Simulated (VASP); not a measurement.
A run of VASP 6.6.1 is set up as follows.

The input INCAR:

```
SYSTEM = Rb2PtCl5
PREC = Accurate
ENCUT = 520
EDIFF = 1E-6
ISMEAR = 0
SIGMA = 0.1
LREAL = .False.
LASPH = .True.
NELM = 100
ALGO = Fast
ISIF = 2
LWAVE = .False.
LCHARG = .True.
GGA = PE
LELF = .True.
LVHAR = .True.
NBANDS = 42
```

File KPOINTS:

```
regular mesh
0
Gamma
  3 3 3
  0 0 0
```

POSCAR

```
Rb2PtCl5
1.0
    0.0000000000      4.9657420000      4.9657420000
    4.9657420000      0.0000000000      4.9657420000
    4.9657420000      4.9657420000      0.0000000000
Rb Pt Cl
2 1 5
Direct
    0.2506890209      0.2499872124      0.2479095773
    0.7504126272      0.7500173187      0.7472020294
   -0.0094026230      0.0111721471      0.0078479712
    0.7387888859      0.2591125354      0.2595819517
    0.2386203311      0.7626924637      0.2286228322
    0.7706084005      0.2319100549      0.7591140458
    0.2377862160      0.2329186655      0.7613097902
    0.7715006136      0.7617300697      0.2262795772
```

Potentials or basis: VASP PAW PBE potentials, release 64 (Rb_sv, Pt, Cl).

Command:

```sh
$ cat potpaw_PBE.64/Rb_sv/POTCAR potpaw_PBE.64/Pt/POTCAR potpaw_PBE.64/Cl/POTCAR > POTCAR
$ mpirun -np 1 vasp_std > vasp.out
```

Q: Estimate the largest force.

A: 0.021 eV/Å.

Q: Predict the band gap on the k mesh.

A: None (metal or under the smearing width).

Forces in eV/Å, atoms in the order of the input:
```
Rb  -0.005  0.001  0.001
Rb  -0.001  0.001  0.001
Pt   0.003  0.002  0.002
Cl  -0.003 -0.001  0.003
Cl   0.001 -0.021 -0.001
Cl   0.002  0.019 -0.004
Cl  -0.002 -0.002 -0.021
Cl   0.005  0.000  0.018
```

Caveat: the k mesh is coarse (spacing up to 0.37 Å⁻¹), so the values aren't converged; an odd number of electrons without spin polarisation forces a metal; a magnetic or distorted state may lie lower. Spin-orbit coupling is left out, which matters for the levels of Pt.

Run time: the PBE single point behind this (8 atoms in its input) needed 3.2 min of wall time on one MPI rank of Intel Xeon Platinum 8559C (Emerald Rapids). The host was shared with other jobs, which can slow a run.
